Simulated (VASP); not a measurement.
Computed with PBE GGA, VASP's PBE PAW potentials (set 64) (plane waves; VASP). For the first row: Settings: 520 eV cut-off, 13×13×10 Γ-centred mesh, first-order Methfessel-Paxton smearing of 0.10 eV, potentials Cu Au.

```
system       energy (eV/atom)
-----------  ----------------
CuAu (L1_0)           -3.5314
Cu atom               -0.2425
Au atom               -0.1849
```

Atoms are spin-polarised in a large box without symmetry, with the spin fixed by Hund's rule, and may not be in the lowest state of each functional; no zero-point energy is added.  Spin-orbit coupling is left out, which shifts such energies by up to tenths of an eV for the heavy elements here.

### Question
What is the cohesive energy per atom of CuAu?

### Answer
The references average (1×(-0.2425) + 1×(-0.1849))/2 = -0.2137 eV, so the cohesive energy is -0.2137 − (-3.5314) = 3.318 eV/atom. Measured: 3.743 eV/atom (as given by Niraj K. Nepal et al., Physical Review B (2019), arXiv:1905.09348; from measured formation enthalpy and elemental cohesive energies; zero-point energy not added).
